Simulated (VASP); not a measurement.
# MgRh (P4mm) in VASP: single point with r2SCAN

Aim: the single point of MgRh with r2SCAN.

Program: VASP 6.6.1. These are calculated values, not measurements. Logs are shortened: lines on timing, memory, paths and dates and some standing lists are left out, and cuts for length are marked.

### 1 The cell of the first run

The structure is tetragonal, space group P4mm (No. 99). The conventional cell has a = 3.099 Å, b = 3.099 Å, c = 3.099 Å, α = 90.00°, β = 90.00°, γ = 90.00°. Within 3.5 Å of Mg (site symmetry 4mm) lie 8 Rh at 2.65 to 2.72 Å and 6 Mg at 3.10 Å. Rh (site symmetry 4mm) has 8 Mg at 2.65 to 2.72 Å and 6 Rh at 3.10 Å within 3.5 Å.

### 2 Single point, r2SCAN (all Mg atoms moved +0.062 Å, as atom 1 along Cartesian [0 0 1])

Contents of POSCAR:

```
MgRh
1.0
    3.0992000000      0.0000000000      0.0000000000
    0.0000000000      3.0992000000      0.0000000000
    0.0000000000      0.0000000000      3.0992000000
Mg Rh
1 1
Direct
    0.0000000000      0.0000000000      0.0201664946
    0.5000000000      0.5000000000      0.5000000000
```

Contents of INCAR.step1:

```
SYSTEM = MgRh
PREC = Accurate
ENCUT = 520
ISMEAR = 0
SIGMA = 0.15
LREAL = .FALSE.
LASPH = .TRUE.
NELM = 80
NBANDS = 16
GGA = PE
ALGO = Normal
EDIFF = 1E-4
LWAVE = .TRUE.
LCHARG = .FALSE.
```

Contents of INCAR.step2:

```
SYSTEM = MgRh
PREC = Accurate
ENCUT = 520
EDIFF = 1E-6
ISMEAR = 0
SIGMA = 0.15
LREAL = .FALSE.
LASPH = .TRUE.
NELM = 80
ALGO = Normal
ISIF = 2
LWAVE = .FALSE.
LCHARG = .FALSE.
METAGGA = R2SCAN
LMIXTAU = .TRUE.
NBANDS = 16
ISTART = 1
```

Contents of KPOINTS:

```
regular mesh
0
G
  16 16 16
  0 0 0
```

Potentials or basis: VASP PAW PBE potentials, release 64 (Mg, Rh_pv).

Command:

```sh
> cat potpaw_PBE.64/Mg/POTCAR potpaw_PBE.64/Rh_pv/POTCAR > POTCAR
> cp INCAR.step1 INCAR
> mpirun -np 1 vasp_std > vasp.out
> cp INCAR.step2 INCAR
> mpirun -np 1 vasp_std > vasp.out
```

OUTCAR:

```text
SYSTEM = MgRh
   PREC = Accurate
   ENCUT = 520
   EDIFF = 1E-6
   ISMEAR = 0
   LREAL = .FALSE.
   LASPH = .TRUE.
   NELM = 80
   ISIF = 2
   METAGGA = R2SCAN
   ISTART = 1

 ion  position               nearest neighbor table
   1  0.000  0.000  0.020-   2 2.65   2 2.65   2 2.65   2 2.65   2 2.72   2 2.72   2 2.72   2 2.72

   2  0.500  0.500  0.500-   1 2.65   1 2.65   1 2.65   1 2.65   1 2.72   1 2.72   1 2.72   1 2.72

  LATTYP: Found a simple cubic cell.
 ALAT       =     3.0992000000

  Lattice vectors:

 A1 = (   3.0992000000,   0.0000000000,   0.0000000000)
 A2 = (   0.0000000000,   3.0992000000,   0.0000000000)
 A3 = (   0.0000000000,   0.0000000000,   3.0992000000)

Analysis of symmetry for initial positions (statically):
=====================================================================
 Subroutine PRICEL returns:
 Original cell was already a primitive cell.

 Routine SETGRP: Setting up the symmetry group for a
 simple cubic supercell.

 Subroutine GETGRP returns: Found  8 space group operations
 (whereof  8 operations were pure point group operations)
 out of a pool of 48 trial point group operations.

The static configuration has the point symmetry C_4v.

Analysis of symmetry for dynamics (positions and initial velocities):
=====================================================================
 Subroutine PRICEL returns:
 Original cell was already a primitive cell.

 Routine SETGRP: Setting up the symmetry group for a
 simple cubic supercell.

 Subroutine GETGRP returns: Found  8 space group operations
 (whereof  8 operations were pure point group operations)
 out of a pool of 48 trial point group operations.

The dynamic configuration has the point symmetry C_4v.

 Subroutine INISYM returns: Found  8 space group operations
 (whereof  8 operations are pure point group operations),
 and found     1 'primitive' translations

----------------------------------------------------------------------------------------

                                     Primitive cell

  volume of cell :      29.7679

  direct lattice vectors                    reciprocal lattice vectors
     3.099200000  0.000000000  0.000000000     0.322663913  0.000000000  0.000000000
     0.000000000  3.099200000  0.000000000     0.000000000  0.322663913  0.000000000
     0.000000000  0.000000000  3.099200000     0.000000000  0.000000000  0.322663913

  length of vectors
     3.099200000  3.099200000  3.099200000     0.322663913  0.322663913  0.322663913

  position of ions in fractional coordinates (direct lattice)
     0.000000000  0.000000000  0.020166495
     0.500000000  0.500000000  0.500000000

  ion indices of the primitive-cell ions
   primitive index   ion index
                 1           1
                 2           2

----------------------------------------------------------------------------------------

 KPOINTS: regular mesh

Automatic generation of k-mesh.
 Grid dimensions read from file:
 generate k-points for:   16   16   16

 Generating k-lattice:

  Cartesian coordinates                     Fractional coordinates (reciprocal lattice)
     0.020166495  0.000000000  0.000000000     0.062500000  0.000000000  0.000000000
     0.000000000  0.020166495  0.000000000     0.000000000  0.062500000  0.000000000
     0.000000000  0.000000000  0.020166495     0.000000000  0.000000000  0.062500000

  Length of vectors
     0.020166495  0.020166495  0.020166495

  Shift w.r.t. Gamma in fractional coordinates (k-lattice)
     0.000000000  0.000000000  0.000000000

 Subroutine IBZKPT returns following result:
 ===========================================

 Found    405 irreducible k-points:

 Following reciprocal coordinates:
            Coordinates               Weight
  0.000000  0.000000  0.000000      1.000000
  0.062500  0.000000  0.000000      4.000000
  0.000000  0.000000  0.062500      2.000000
  0.125000  0.000000  0.000000      4.000000
  0.000000  0.000000  0.125000      2.000000
  0.187500  0.000000  0.000000      4.000000
[... 16 lines left out ...]
  0.187500  0.062500  0.000000      8.000000
  0.000000  0.187500  0.062500      8.000000
 [... further k-points ...]
   k-points           NKPTS =    405   k-points in BZ     NKDIM =    405   number of bands    NBANDS=     16
   number of dos      NEDOS =    301   number of ions     NIONS =      2
   total plane-waves  NPLWV =  13824
   dimension x,y,z NGX =    24 NGY =   24 NGZ =   24
   dimension x,y,z NGXF=    48 NGYF=   48 NGZF=   48
   ions per type =               1   1
   NGX,Y,Z   is equivalent  to a cutoff of  12.87, 12.87, 12.87 a.u.
   NGXF,Y,Z  is equivalent  to a cutoff of  25.75, 25.75, 25.75 a.u.
 SYSTEM =  MgRh
   PREC   = accura    normal or accurate (medium, high low for compatibility)
   ISTART =      1    job   : 0-new  1-cont  2-samecut
   ICHARG =      0    charge: 1-file 2-atom 10-const
   ISPIN  =      1    spin polarized calculation?
   LNONCOLLINEAR =      F non collinear calculations
   LSORBIT =      F    spin-orbit coupling
   LASPH  =      T    aspherical Exc in radial PAW
   ENCUT  =  520.0 eV  38.22 Ry    6.18 a.u.   5.76  5.76  5.76*2*pi/ulx,y,z
   NELM   =     80;   NELMIN=  2; NELMDL=  0     # of ELM steps
   EDIFF  = 0.1E-05   stopping-criterion for ELM
   LREAL  =      F    real-space projection
   EDIFFG = 0.1E-04   stopping-criterion for IOM
   NSW    =      0    number of steps for IOM
   IBRION =     -1    ionic relax: 0-MD 1-quasi-New 2-CG
   NFREE  =      0    steps in history (QN), initial steepest desc. (CG)
   ISIF   =      2    stress and relaxation
   ISYM   =      2    0-nonsym 1-usesym 2-fastsym
   POTIM  = 0.5000    time-step for ionic-motion
   TEBEG  =    0.0;   TEEND  =   0.0 temperature during run
   PSTRESS=    0.0 pullay stress
   NELECT =      17.0000    total number of electrons
   NUPDOWN=      -1.0000    fix difference up-down
   EMIN   =  10.00;   EMAX   =-10.00  energy-range for DOS
   EFERMI =   0.00;   METHOD = LEGACY
   ISMEAR =     0;   SIGMA  =   0.15  broadening in eV -4-tet -1-fermi 0-gaus
   EFERMI_NEDOS =   21; number of points for ismear=-14 and -15
   IALGO  =     38    algorithm
   IMIX   =      4    mixing-type and parameters
     AMIX     =   0.40;   BMIX     =  1.00
     AMIX_MAG =   1.60;   BMIX_MAG =  1.00
  volume/ion in A,a.u.               =      14.88       100.44
  Fermi-wavevector in a.u.,A,eV,Ry     =   1.358235  2.566692 25.100054  1.844802
  Thomas-Fermi vector in A             =   2.485085
   LORBIT       =      0    0 simple, 1 ext, 2 COOP (PROOUT), +10 PAW based schemes
   METAGGA = R2SCAN    functional components
   LHFCALC =     F    Hartree Fock is set to
   AEXX    =    0.0000 exact exchange contribution
   IVDW    =     0    specifies the selected vdW correction
   LEPSILON=     F    determine dielectric tensor
   LRPA    =     F    only Hartree local field effects (RPA)
 non-spin polarized calculation
 Gauss-broadening in eV      SIGMA  =   0.15
  energy-cutoff  :      520.00
  volume of cell :       29.77
 maximum number of plane-waves:       840
 NGX is ok and might be reduce to    24
   NGX = 11   NGY = 11   NGZ = 11

 number of electron      17.0000011 magnetization

 Free energy of the ion-electron system (eV)
  ---------------------------------------------------
  ext. energy  EPLUGINS =         0.00000000
  ---------------------------------------------------
  free energy    TOTEN  =       -29.24435395 eV

  energy without entropy =      -29.23186307  energy(sigma->0) =      -29.23810851

 E-fermi :   6.6041     XC(G=0): -12.5573

 val. band max:        6.5821339914   @ k =   0.2500   0.0625   0.5000
 cond. band min:       6.6142534006   @ k =   0.3750   0.2500   0.5000
 fundamental gap:      0.0321194092
 Fermi energy:         6.6040657435

 k-point     1 :       0.0000    0.0000    0.0000
  band No.  band energies     occupation
      1     -39.9799      2.00000
      2     -39.9799      2.00000
      3     -39.9787      2.00000
      4      -0.7106      2.00000
      5       3.5966      2.00000
      6       3.6009      2.00000
[... 8 lines left out ...]
     15      24.6386      0.00000
     16      26.4050      0.00000

 k-point     2 :       0.0625    0.0000    0.0000
  band No.  band energies     occupation
      1     -39.9839      2.00000
      2     -39.9796      2.00000
      3     -39.9784      2.00000
      4      -0.6376      2.00000
      5       3.6183      2.00000
      6       3.6314      2.00000
[... 8 lines left out ...]
     15      24.8650      0.00000
     16      26.4061      0.00000

 k-point     3 :       0.0000    0.0000    0.0625
  band No.  band energies     occupation
      1     -39.9827      2.00000
      2     -39.9796      2.00000
      3     -39.9796      2.00000
      4      -0.6377      2.00000
      5       3.6154      2.00000
      6       3.6343      2.00000
[... 8 lines left out ...]
     15      24.8642      0.00000
     16      26.4061      0.00000

 k-point     4 :       0.1250    0.0000    0.0000
  band No.  band energies     occupation
      1     -39.9951      2.00000
      2     -39.9788      2.00000
      3     -39.9775      2.00000
      4      -0.4218      2.00000
      5       3.6726      2.00000
      6       3.7260      2.00000
[... 8 lines left out ...]
     15      25.5556      0.00000
     16      26.4111      0.00000

 k-point     5 :       0.0000    0.0000    0.1250
  band No.  band energies     occupation
      1     -39.9939      2.00000
      2     -39.9788      2.00000
      3     -39.9788      2.00000
      4      -0.4221      2.00000
      5       3.6695      2.00000
      6       3.7290      2.00000
[... 8 lines left out ...]
     15      25.5537      0.00000
     16      26.4112      0.00000

 k-point     6 :       0.1875    0.0000    0.0000
  band No.  band energies     occupation
      1     -40.0119      2.00000
      2     -39.9774      2.00000
      3     -39.9762      2.00000
      4      -0.0734      2.00000
      5       3.7555      2.00000
      6       3.8639      2.00000
[... 8 lines left out ...]
     15      26.2925      0.00000
     16      26.3378      0.00000

 k-point     7 :       0.0000    0.0000    0.1875
  band No.  band energies     occupation
      1     -40.0106      2.00000
      2     -39.9774      2.00000
      3     -39.9774      2.00000
      4      -0.0740      2.00000
      5       3.7525      2.00000
      6       3.8666      2.00000
[... 8 lines left out ...]
     15      26.3211      0.00000
     16      26.3211      0.00000

 k-point     8 :       0.2500    0.0000    0.0000
  band No.  band energies     occupation
      1     -40.0316      2.00000
      2     -39.9759      2.00000
      3     -39.9747      2.00000
      4       0.3894      2.00000
      5       3.8565      2.00000
      6       4.0127      2.00000
[... 8 lines left out ...]
     15      25.3958      0.00000
     16      25.4097      0.00000

 k-point     9 :       0.0000    0.0000    0.2500
  band No.  band energies     occupation
      1     -40.0303      2.00000
      2     -39.9759      2.00000
      3     -39.9759      2.00000
      4       0.3884      2.00000
      5       3.8536      2.00000
      6       4.0150      2.00000
[... 8 lines left out ...]
     15      25.3954      0.00000
     16      25.3954      0.00000
[... 172 lines left out ...]
 k-point    19 :       0.0000    0.0625    0.0625
  band No.  band energies     occupation
      1     -39.9836      2.00000
      2     -39.9823      2.00000
      3     -39.9793      2.00000
      4      -0.5649      2.00000
      5       3.6419      2.00000
      6       3.6604      2.00000
[... 8 lines left out ...]
     15      25.0760      0.00000
     16      26.4070      0.00000

 k-point    20 :       0.1250    0.0625    0.0000
  band No.  band energies     occupation
      1     -39.9948      2.00000
      2     -39.9827      2.00000
      3     -39.9772      2.00000
      4      -0.3498      2.00000
      5       3.7011      2.00000
      6       3.7512      2.00000
[... 8 lines left out ...]
     15      25.7045      0.00000
     16      26.4119      0.00000

 k-point    21 :       0.0000    0.1250    0.0625
  band No.  band energies     occupation
      1     -39.9948      2.00000
      2     -39.9815      2.00000
      3     -39.9784      2.00000
      4      -0.3499      2.00000
      5       3.6998      2.00000
      6       3.7525      2.00000
[... 8 lines left out ...]
     15      25.7003      0.00000
     16      26.4110      0.00000

 k-point    22 :       0.0625    0.0000    0.1250
  band No.  band energies     occupation
      1     -39.9936      2.00000
      2     -39.9827      2.00000
      3     -39.9784      2.00000
      4      -0.3501      2.00000
      5       3.6975      2.00000
      6       3.7546      2.00000
[... 8 lines left out ...]
     15      25.6987      0.00000
     16      26.4111      0.00000

 k-point    23 :       0.1875    0.0625    0.0000
  band No.  band energies     occupation
      1     -40.0115      2.00000
      2     -39.9813      2.00000
      3     -39.9759      2.00000
      4      -0.0028      2.00000
      5       3.7836      2.00000
      6       3.8904      2.00000
[... 8 lines left out ...]
     15      25.7348      0.00000
     16      26.3325      0.00000

 k-point    24 :       0.0000    0.1875    0.0625
  band No.  band energies     occupation
      1     -40.0115      2.00000
      2     -39.9801      2.00000
      3     -39.9771      2.00000
      4      -0.0029      2.00000
      5       3.7827      2.00000
      6       3.8913      2.00000
[... 8 lines left out ...]
     15      25.7195      0.00000
     16      26.3714      0.00000

 [... further k-points ...]

------------------------ aborting loop because EDIFF is reached ----------------------------------------

  FORCE on cell =-STRESS in cart. coord.  units (eV):
  Direction    XX          YY          ZZ          XY          YZ          ZX
  --------------------------------------------------------------------------------------
  -------------------------------------------------------------------------------------
  Total       -0.1799953     -0.1799953     -0.2148386      0.0000000      0.0000000      0.0000000
  in kB       -9.6877499     -9.6877499    -11.5630951      0.0000000      0.0000000      0.0000000
  external PRESSURE =     -10.3128650 kB  Pullay stress =       0.0000000 kB

 VOLUME and BASIS-vectors are now :
 -----------------------------------------------------------------------------
  energy-cutoff  :      520.00
  volume of cell :       29.77
      direct lattice vectors                 reciprocal lattice vectors
     3.099200000  0.000000000  0.000000000     0.322663913  0.000000000  0.000000000
     0.000000000  3.099200000  0.000000000     0.000000000  0.322663913  0.000000000
     0.000000000  0.000000000  3.099200000     0.000000000  0.000000000  0.322663913

 POSITION                                       TOTAL-FORCE (eV/Angst)
 -----------------------------------------------------------------------------------
      0.00000      0.00000      0.06250        -0.000000      0.000000     -0.352089
      1.54960      1.54960      1.54960         0.000000     -0.000000      0.352089
 -----------------------------------------------------------------------------------
    total drift:                                0.000000     -0.000000      0.001206

  FREE ENERGIE OF THE ION-ELECTRON SYSTEM (eV)
  ---------------------------------------------------
  free  energy   TOTEN  =       -29.2443539546 eV

  energy  without entropy=      -29.2318630750  energy(sigma->0) =      -29.23810851
```

It took 3.6 min on 1 thread of Intel Xeon Platinum 8488C (Sapphire Rapids), shared host; peak memory 0.3 GiB.

Results:

```yaml
Free_energy: -29.2444 eV
Pressure: -1.0 GPa
Largest_force: 0.352 eV/Å
Band_gap_on_the_k_mesh: zero (an odd number of electrons rules out a gap without spin polarisation)
```

Forces on the atoms (eV/Å):
```
Mg   0.000  0.000 -0.352
Rh   0.000  0.000  0.352
```

Levels at points of the mesh, in eV from the Fermi level:
| k point | band 5 | band 6 | band 7 | band 8 | band 9 | band 10 | band 11 | band 12 | band 13 | band 14 |
| --- | --- | --- | --- | --- | --- | --- | --- | --- | --- | --- |
| (0.00, 0.00, 0.00) | -3.01 | -3.00 | -0.29 | -0.29 | -0.29 | 8.87 | 8.88 | 8.88 | 11.99 | 12.01 |
| (0.50, 0.00, 0.00) | -2.62 | -2.47 | -1.37 | -1.37 | -0.15 | 1.85 | 9.69 | 12.42 | 12.43 | 15.81 |
| (0.00, 0.00, 0.50) | -2.62 | -2.47 | -1.37 | -1.37 | -0.15 | 1.85 | 9.69 | 12.41 | 12.41 | 16.10 |
| (0.50, 0.50, 0.00) | -2.60 | -1.21 | -1.21 | 0.72 | 0.72 | 0.78 | 4.86 | 7.85 | 15.60 | 15.96 |
| (0.00, 0.50, 0.50) | -2.61 | -1.22 | -1.21 | 0.71 | 0.72 | 0.78 | 4.86 | 7.85 | 15.57 | 16.01 |
| (0.50, 0.50, 0.50) | -3.33 | -3.33 | 0.85 | 0.85 | 4.80 | 4.80 | 4.81 | 8.37 | 9.59 | 9.59 |

Caveat: the cell differs from its parent crystal (all Mg atoms moved +0.062 Å, as atom 1 along Cartesian [0 0 1]); the PAW data sets were made with another functional, which shifts forces and pressure a little.

The gap in the log of VASP goes by the Fermi energy; the results here count the filled bands.